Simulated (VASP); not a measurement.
A run of VASP 6.6.1 is set up as follows.

The input POSCAR:

```
CdTe
4.6758
    0.504842166046     -0.863199880234      0.000000000000
    0.504842166046      0.863199880234      0.000000000000
    0.000000000000      0.000000000000      1.633282646820
Te Cd
2 2
Direct
    0.1821900000      0.8178100000      0.6248270000
    0.8178100000      0.1821900000      0.1248270000
    0.8484730000      0.1515270000      0.5001730000
    0.1515270000      0.8484730000      0.0001730000
```

INCAR.step1

```
SYSTEM = CdTe
ALGO = Normal ; EDIFF = 1E-8
EDIFFG = -0.002 ; ENCUT = 600
GGA = PS ; IBRION = 2
ISIF = 3 ; ISMEAR = -5
IVDW = 11 ; LASPH = .True.
LCHARG = .False. ; LREAL = .False.
LWAVE = .False. ; NELM = 100
NSW = 40 ; PREC = Accurate
SIGMA = 0.05
```

INCAR.step2

```
SYSTEM = CdTe
ALGO = Normal ; EDIFF = 1E-8
ENCUT = 600 ; GGA = PS
IBRION = 6 ; ISIF = 3
ISMEAR = -5 ; IVDW = 11
LASPH = .True. ; LCHARG = .False.
LREAL = .False. ; LWAVE = .False.
NELM = 100 ; NFREE = 2
NSW = 1 ; POTIM = 0.015
PREC = Accurate ; SIGMA = 0.05
```

Contents of KPOINTS:

```
k-points
0
Gamma
  5 5 3
  0 0 0
```

Potentials or basis: VASP PAW PBE potentials, release 64 (Te, Cd).

The run is started by

```console
$ cat potpaw_PBE.64/Te/POTCAR potpaw_PBE.64/Cd/POTCAR > POTCAR
$ cp INCAR.step1 INCAR
$ mpirun -np 1 vasp_std > vasp.out
$ cp CONTCAR POSCAR
$ cp INCAR.step2 INCAR
$ mpirun -np 1 vasp_std > vasp.out
```

Predict the Voigt bulk modulus.

45 GPa.

Predict the highest phonon frequency at Γ, LO-TO splitting left out.

153 cm⁻¹.

Estimate the relaxed cell.

a = 4.546 Å, b = 4.546 Å, c = 7.421 Å, α = 90.00°, β = 90.00°, γ = 119.97°.

Clamped-ion elastic tensor (GPa):
```
 92  27  16   0   0   0
 27  92  16   0   0   0
 16  16 104   0   0   0
  0   0   0  19   0   0
  0   0   0   0  19   0
  0   0   0   0   0  32
```

Caveat: the PAW data sets were made with another functional, which shifts forces and pressure a little. The run has no spin-orbit coupling, so splittings on Te are missing.

The PBEsol+D3 elastic-constant run behind this (4 atoms in its input) took 22 min of wall time on one MPI rank of Intel Xeon 6975P-C (Granite Rapids). The host was shared with other jobs, which can slow a run.
